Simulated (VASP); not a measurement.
# Na2Te (Fm-3m) in VASP: single point with PBEsol

Aim: the single point of Na2Te with PBEsol.

Program: VASP 6.6.1. These are calculated values, not measurements. Logs are shortened: lines on timing, memory, paths and dates and some standing lists are left out, and cuts for length are marked.

### 1 The cell of the first run

The structure is cubic, space group Fm-3m (No. 225). Conventional cell: a = 7.247 Å, b = 7.247 Å, c = 7.247 Å, α = 90.00°, β = 90.00°, γ = 90.00°. Within 4.1 Å of Na (site symmetry -43m) lie 4 Te at 3.14 Å and 6 Na at 3.62 Å. Within 4.1 Å of Te (site symmetry m-3m) lie 8 Na at 3.14 Å.

### 2 Single point, PBEsol, non-collinear spin, zero start, spin-orbit coupling

Input file INCAR:

```
PREC = Accurate
ENCUT = 520
EDIFF = 1E-7
ISMEAR = 0
SIGMA = 0.02
LREAL = F
LASPH = T
NELM = 150
ALGO = Normal
ISIF = 2
LWAVE = F
LCHARG = F
MAGMOM = 0 0 0 0 0 0 0 0 0
LORBIT = 11
LSORBIT = T
GGA_COMPAT = F
LORBMOM = T
GGA = PS
NBANDS = 33
```

Input file KPOINTS:

```
regular mesh
0
Gamma
  6 6 6
```

Input file POSCAR:

```
Na2Te
1.0
    0.0000000000      3.6236655631      3.6236655631
    3.6236655631      0.0000000000      3.6236655631
    3.6236655631      3.6236655631      0.0000000000
Na Te
2 1
Direct
    0.2500000000      0.2500000000      0.2500000000
    0.7500000000      0.7500000000      0.7500000000
    0.0000000000      0.0000000000      0.0000000000
```

Potentials or basis: VASP PAW PBE potentials, release 64 (Na_pv, Te).

On the command line:

```console
$ cat potpaw_PBE.64/Na_pv/POTCAR potpaw_PBE.64/Te/POTCAR > POTCAR
$ mpirun -np 1 vasp_ncl > vasp.out
```

OUTCAR:

```text
PREC = Accurate
   ENCUT = 520
   EDIFF = 1E-7
   ISMEAR = 0
   LREAL = F
   LASPH = T
   NELM = 150
   ISIF = 2
   LORBIT = 11
   LSORBIT = T
   GGA = PS

 ion  position               nearest neighbor table
   1  0.250  0.250  0.250-   3 3.14   3 3.14   3 3.14   3 3.14
   2  0.750  0.750  0.750-   3 3.14   3 3.14   3 3.14   3 3.14
   3  0.000  0.000  0.000-   1 3.14   2 3.14   2 3.14   2 3.14   2 3.14   1 3.14   1 3.14   1 3.14

  LATTYP: Found a face centered cubic cell.
 ALAT       =     7.2473311262

  Lattice vectors:

 A1 = (   0.0000000000,   3.6236655631,   3.6236655631)
 A2 = (   3.6236655631,   0.0000000000,   3.6236655631)
 A3 = (   3.6236655631,   3.6236655631,   0.0000000000)

Analysis of symmetry for initial positions (statically):
=====================================================================
 Subroutine PRICEL returns:
 Original cell was already a primitive cell.

 Routine SETGRP: Setting up the symmetry group for a
 face centered cubic supercell.

 Subroutine GETGRP returns: Found 48 space group operations
 (whereof 48 operations were pure point group operations)
 out of a pool of 48 trial point group operations.

The static configuration has the point symmetry O_h .

Analysis of symmetry for dynamics (positions and initial velocities):
=====================================================================
 Subroutine PRICEL returns:
 Original cell was already a primitive cell.

 Routine SETGRP: Setting up the symmetry group for a
 face centered cubic supercell.

 Subroutine GETGRP returns: Found 48 space group operations
 (whereof 48 operations were pure point group operations)
 out of a pool of 48 trial point group operations.

The dynamic configuration has the point symmetry O_h .

Analysis of structural, dynamic, and magnetic symmetry:
=====================================================================
 Subroutine PRICEL returns:
 Original cell was already a primitive cell.

 Routine SETGRP: Setting up the symmetry group for a
 face centered cubic supercell.

 Subroutine GETGRP returns: Found 48 space group operations
 (whereof 48 operations were pure point group operations)
 out of a pool of 48 trial point group operations.

The overall configuration has the point symmetry O_h .

 Subroutine INISYM returns: Found 48 space group operations
 (whereof 48 operations are pure point group operations),
 and found     1 'primitive' translations

----------------------------------------------------------------------------------------

                                     Primitive cell

  volume of cell :      95.1644

  direct lattice vectors                    reciprocal lattice vectors
     0.000000000  3.623665563  3.623665563    -0.137981828  0.137981828  0.137981828
     3.623665563  0.000000000  3.623665563     0.137981828 -0.137981828  0.137981828
     3.623665563  3.623665563  0.000000000     0.137981828  0.137981828 -0.137981828

  length of vectors
     5.124636985  5.124636985  5.124636985     0.238991537  0.238991537  0.238991537

  position of ions in fractional coordinates (direct lattice)
     0.250000000  0.250000000  0.250000000
     0.750000000  0.750000000  0.750000000
     0.000000000  0.000000000  0.000000000

  ion indices of the primitive-cell ions
   primitive index   ion index
                 1           1
                 2           2
                 3           3

----------------------------------------------------------------------------------------

 KPOINTS: regular mesh

Automatic generation of k-mesh.
 Grid dimensions read from file:
 generate k-points for:    6    6    6

 Generating k-lattice:

  Cartesian coordinates                     Fractional coordinates (reciprocal lattice)
    -0.022996971  0.022996971  0.022996971     0.166666667  0.000000000  0.000000000
     0.022996971 -0.022996971  0.022996971     0.000000000  0.166666667  0.000000000
     0.022996971  0.022996971 -0.022996971     0.000000000  0.000000000  0.166666667

  Length of vectors
     0.039831923  0.039831923  0.039831923

  Shift w.r.t. Gamma in fractional coordinates (k-lattice)
     0.000000000  0.000000000  0.000000000

 Subroutine IBZKPT returns following result:
 ===========================================

 Found     16 irreducible k-points:

 Following reciprocal coordinates:
            Coordinates               Weight
  0.000000  0.000000  0.000000      1.000000
  0.166667  0.000000  0.000000      8.000000
  0.333333  0.000000  0.000000      8.000000
  0.500000  0.000000  0.000000      4.000000
  0.166667  0.166667  0.000000      6.000000
[... 34 lines left out ...]
   NFREE  =      0    steps in history (QN), initial steepest desc. (CG)
   ISIF   =      2    stress and relaxation
   ISYM   =      2    0-nonsym 1-usesym 2-fastsym
   POTIM  = 0.5000    time-step for ionic-motion
   TEBEG  =    0.0;   TEEND  =   0.0 temperature during run
   PSTRESS=    0.0 pullay stress
   NELECT =      20.0000    total number of electrons
   NUPDOWN=      -1.0000    fix difference up-down
   EMIN   =  10.00;   EMAX   =-10.00  energy-range for DOS
   EFERMI =   0.00;   METHOD = LEGACY
   ISMEAR =     0;   SIGMA  =   0.02  broadening in eV -4-tet -1-fermi 0-gaus
   EFERMI_NEDOS =   21; number of points for ismear=-14 and -15
   IALGO  =     38    algorithm
   IMIX   =      4    mixing-type and parameters
     AMIX     =   0.40;   BMIX     =  1.00
     AMIX_MAG =   1.60;   BMIX_MAG =  1.00
  volume/ion in A,a.u.               =      31.72       214.07
  Fermi-wavevector in a.u.,A,eV,Ry     =   0.973330  1.839327 12.889766  0.947371
  Thomas-Fermi vector in A             =   2.103701
   LORBIT       =     11    0 simple, 1 ext, 2 COOP (PROOUT), +10 PAW based schemes
   GGA     = PS    functional components
   LHFCALC =     F    Hartree Fock is set to
   AEXX    =    0.0000 exact exchange contribution
   IVDW    =     0    specifies the selected vdW correction
   LEPSILON=     F    determine dielectric tensor
   LRPA    =     F    only Hartree local field effects (RPA)
 Gauss-broadening in eV      SIGMA  =   0.02
  energy-cutoff  :      520.00
  volume of cell :       95.16
 maximum number of plane-waves:      5274
 NGX is ok and might be reduce to    40
   NGX = 19   NGY = 19   NGZ = 19

 number of electron      19.9999985 magnetization       0.0000000      0.0000000      0.0000000

 number of electron      19.9999985 magnetization      -0.0000000     -0.0000000     -0.0000000

 number of electron      19.9999985 magnetization      -0.0000000      0.0000000      0.0000000

 number of electron      19.9999985 magnetization       0.0000000     -0.0000000     -0.0000000

 Free energy of the ion-electron system (eV)
  ---------------------------------------------------
  ext. energy  EPLUGINS =         0.00000000
  ---------------------------------------------------
  free energy    TOTEN  =        -9.11577832 eV

  energy without entropy =       -9.11577832  energy(sigma->0) =       -9.11577832

 E-fermi :   1.1272     XC(G=0):  -7.5372

 val. band max:        0.9819710527   @ k =   0.0000   0.0000   0.0000
 cond. band min:       2.7593820445   @ k =   0.0000   0.0000   0.0000
 fundamental gap:      1.7774109918
 Fermi energy:         1.1272352908

 k-point     1 :       0.0000    0.0000    0.0000
  band No.  band energies     occupation
      1     -22.1568      1.00000
      2     -22.1568      1.00000
      3     -22.1363      1.00000
      4     -22.1363      1.00000
      5     -21.9795      1.00000
      6     -21.9795      1.00000
[... 549 lines left out ...]
     31       9.8481      0.00000
     32       9.8481      0.00000
 [bands above 32 left out]

------------------------ aborting loop because EDIFF is reached ----------------------------------------

  FORCE on cell =-STRESS in cart. coord.  units (eV):
  Direction    XX          YY          ZZ          XY          YZ          ZX
  --------------------------------------------------------------------------------------
  -------------------------------------------------------------------------------------
  Total        0.0484542      0.0484542      0.0484542     -0.0000000     -0.0000000      0.0000000
  in kB        0.8157702      0.8157702      0.8157702     -0.0000000     -0.0000000      0.0000000
  external PRESSURE =       0.8157702 kB  Pullay stress =       0.0000000 kB

 VOLUME and BASIS-vectors are now :
 -----------------------------------------------------------------------------
  energy-cutoff  :      520.00
  volume of cell :       95.16
      direct lattice vectors                 reciprocal lattice vectors
     0.000000000  3.623665563  3.623665563    -0.137981828  0.137981828  0.137981828
     3.623665563  0.000000000  3.623665563     0.137981828 -0.137981828  0.137981828
     3.623665563  3.623665563  0.000000000     0.137981828  0.137981828 -0.137981828

 POSITION                                       TOTAL-FORCE (eV/Angst)
 -----------------------------------------------------------------------------------
      1.81183      1.81183      1.81183         0.000000      0.000000      0.000000
      5.43550      5.43550      5.43550        -0.000000     -0.000000     -0.000000
      0.00000      0.00000      0.00000         0.000000      0.000000      0.000000
 -----------------------------------------------------------------------------------
    total drift:                                0.000000     -0.000000      0.000000

  FREE ENERGIE OF THE ION-ELECTRON SYSTEM (eV)
  ---------------------------------------------------
  free  energy   TOTEN  =        -9.1157783171 eV

  energy  without entropy=       -9.1157783171  energy(sigma->0) =       -9.11577832

 orbital moment (x)

 # of ion     p       d       tot
 ----------------------------------------
  1        -0.000   0.000  -0.000
  2        -0.000   0.000  -0.000
  3         0.000   0.000   0.000
 ----------------------------------------
           -0.000   0.000  -0.000

 orbital moment (y)

 # of ion     p       d       tot
 ----------------------------------------
  1        -0.000   0.000  -0.000
  2         0.000   0.000   0.000
  3         0.000  -0.000  -0.000
 ----------------------------------------
            0.000  -0.000   0.000

 orbital moment (z)

 # of ion     p       d       tot
 ----------------------------------------
  1         0.000   0.000   0.000
  2         0.000   0.000   0.000
  3         0.000  -0.000  -0.000
 ----------------------------------------
            0.000  -0.000  -0.000

 Spin-Orbit-Coupling matrix elements

 Ion:    1  E_soc:     -0.0008091
 l=   1
     0.0000000    -0.0001349    -0.0001349
    -0.0001349     0.0000000    -0.0001349
    -0.0001349    -0.0001349     0.0000000
 l=   2
     0.0000000     0.0000000     0.0000000     0.0000000     0.0000000
     0.0000000     0.0000000     0.0000000     0.0000000     0.0000000
     0.0000000     0.0000000     0.0000000     0.0000000     0.0000000
     0.0000000     0.0000000     0.0000000     0.0000000     0.0000000
     0.0000000     0.0000000     0.0000000     0.0000000     0.0000000
 l=   3
     0.0000000     0.0000000     0.0000000     0.0000000     0.0000000     0.0000000     0.0000000
     0.0000000     0.0000000     0.0000000     0.0000000     0.0000000     0.0000000     0.0000000
     0.0000000     0.0000000     0.0000000     0.0000000     0.0000000     0.0000000     0.0000000
     0.0000000     0.0000000     0.0000000     0.0000000     0.0000000     0.0000000     0.0000000
[... 29 lines left out ...]
 l=   2
     0.0000000    -0.0000019     0.0000000    -0.0000019    -0.0000066
    -0.0000019     0.0000000    -0.0000050    -0.0000019    -0.0000017
     0.0000000    -0.0000050     0.0000000    -0.0000050     0.0000000
    -0.0000019    -0.0000019    -0.0000050     0.0000000    -0.0000017
    -0.0000066    -0.0000017     0.0000000    -0.0000017     0.0000000
 l=   3
     0.0000000     0.0000000     0.0000000     0.0000000     0.0000000     0.0000000     0.0000000
     0.0000000     0.0000000     0.0000000     0.0000000     0.0000000     0.0000000     0.0000000
     0.0000000     0.0000000     0.0000000     0.0000000     0.0000000     0.0000000     0.0000000
     0.0000000     0.0000000     0.0000000     0.0000000     0.0000000     0.0000000     0.0000000
     0.0000000     0.0000000     0.0000000     0.0000000     0.0000000     0.0000000     0.0000000
     0.0000000     0.0000000     0.0000000     0.0000000     0.0000000     0.0000000     0.0000000
     0.0000000     0.0000000     0.0000000     0.0000000     0.0000000     0.0000000     0.0000000

 total charge

# of ion       s       p       d       tot
------------------------------------------
    1        0.064   5.983   0.000   6.047
    2        0.064   5.983   0.000   6.047
    3        1.337   2.123   0.002   3.462
--------------------------------------------------
tot          1.464  14.090   0.002  15.555

 magnetization (x)

# of ion       s       p       d       tot
------------------------------------------
    1       -0.000  -0.000   0.000  -0.000
    2        0.000  -0.000   0.000   0.000
    3       -0.000  -0.000  -0.000  -0.000
--------------------------------------------------
tot          0.000  -0.000  -0.000   0.000

 magnetization (y)

# of ion       s       p       d       tot
------------------------------------------
    1        0.000   0.000   0.000   0.000
    2        0.000   0.000   0.000   0.000
    3        0.000  -0.000   0.000  -0.000
--------------------------------------------------
tot          0.000  -0.000   0.000   0.000

 magnetization (z)

# of ion       s       p       d       tot
------------------------------------------
    1       -0.000   0.000   0.000  -0.000
    2        0.000   0.000   0.000   0.000
    3        0.000  -0.000   0.000   0.000
--------------------------------------------------
tot         -0.000  -0.000   0.000  -0.000
```

It took 2.6 min on 1 thread of Intel Xeon Platinum 8488C (Sapphire Rapids), shared host; peak memory 0.51 GiB.

Results:

```yaml
Free_energy: -9.1158 eV
Pressure: 0.1 GPa
Net_moment: 0.00 μB per cell
Valence_electrons_inside_the_program's_atomic_spheres: Na 6.05; Te 3.46
```

Moments on the atoms (μB; x, y, z):
```
Na  0.00 0.00 0.00
Na  0.00 0.00 0.00
Te  0.00 0.00 0.00
```

Caveat: the PAW data sets were made with another functional, which shifts forces and pressure a little.
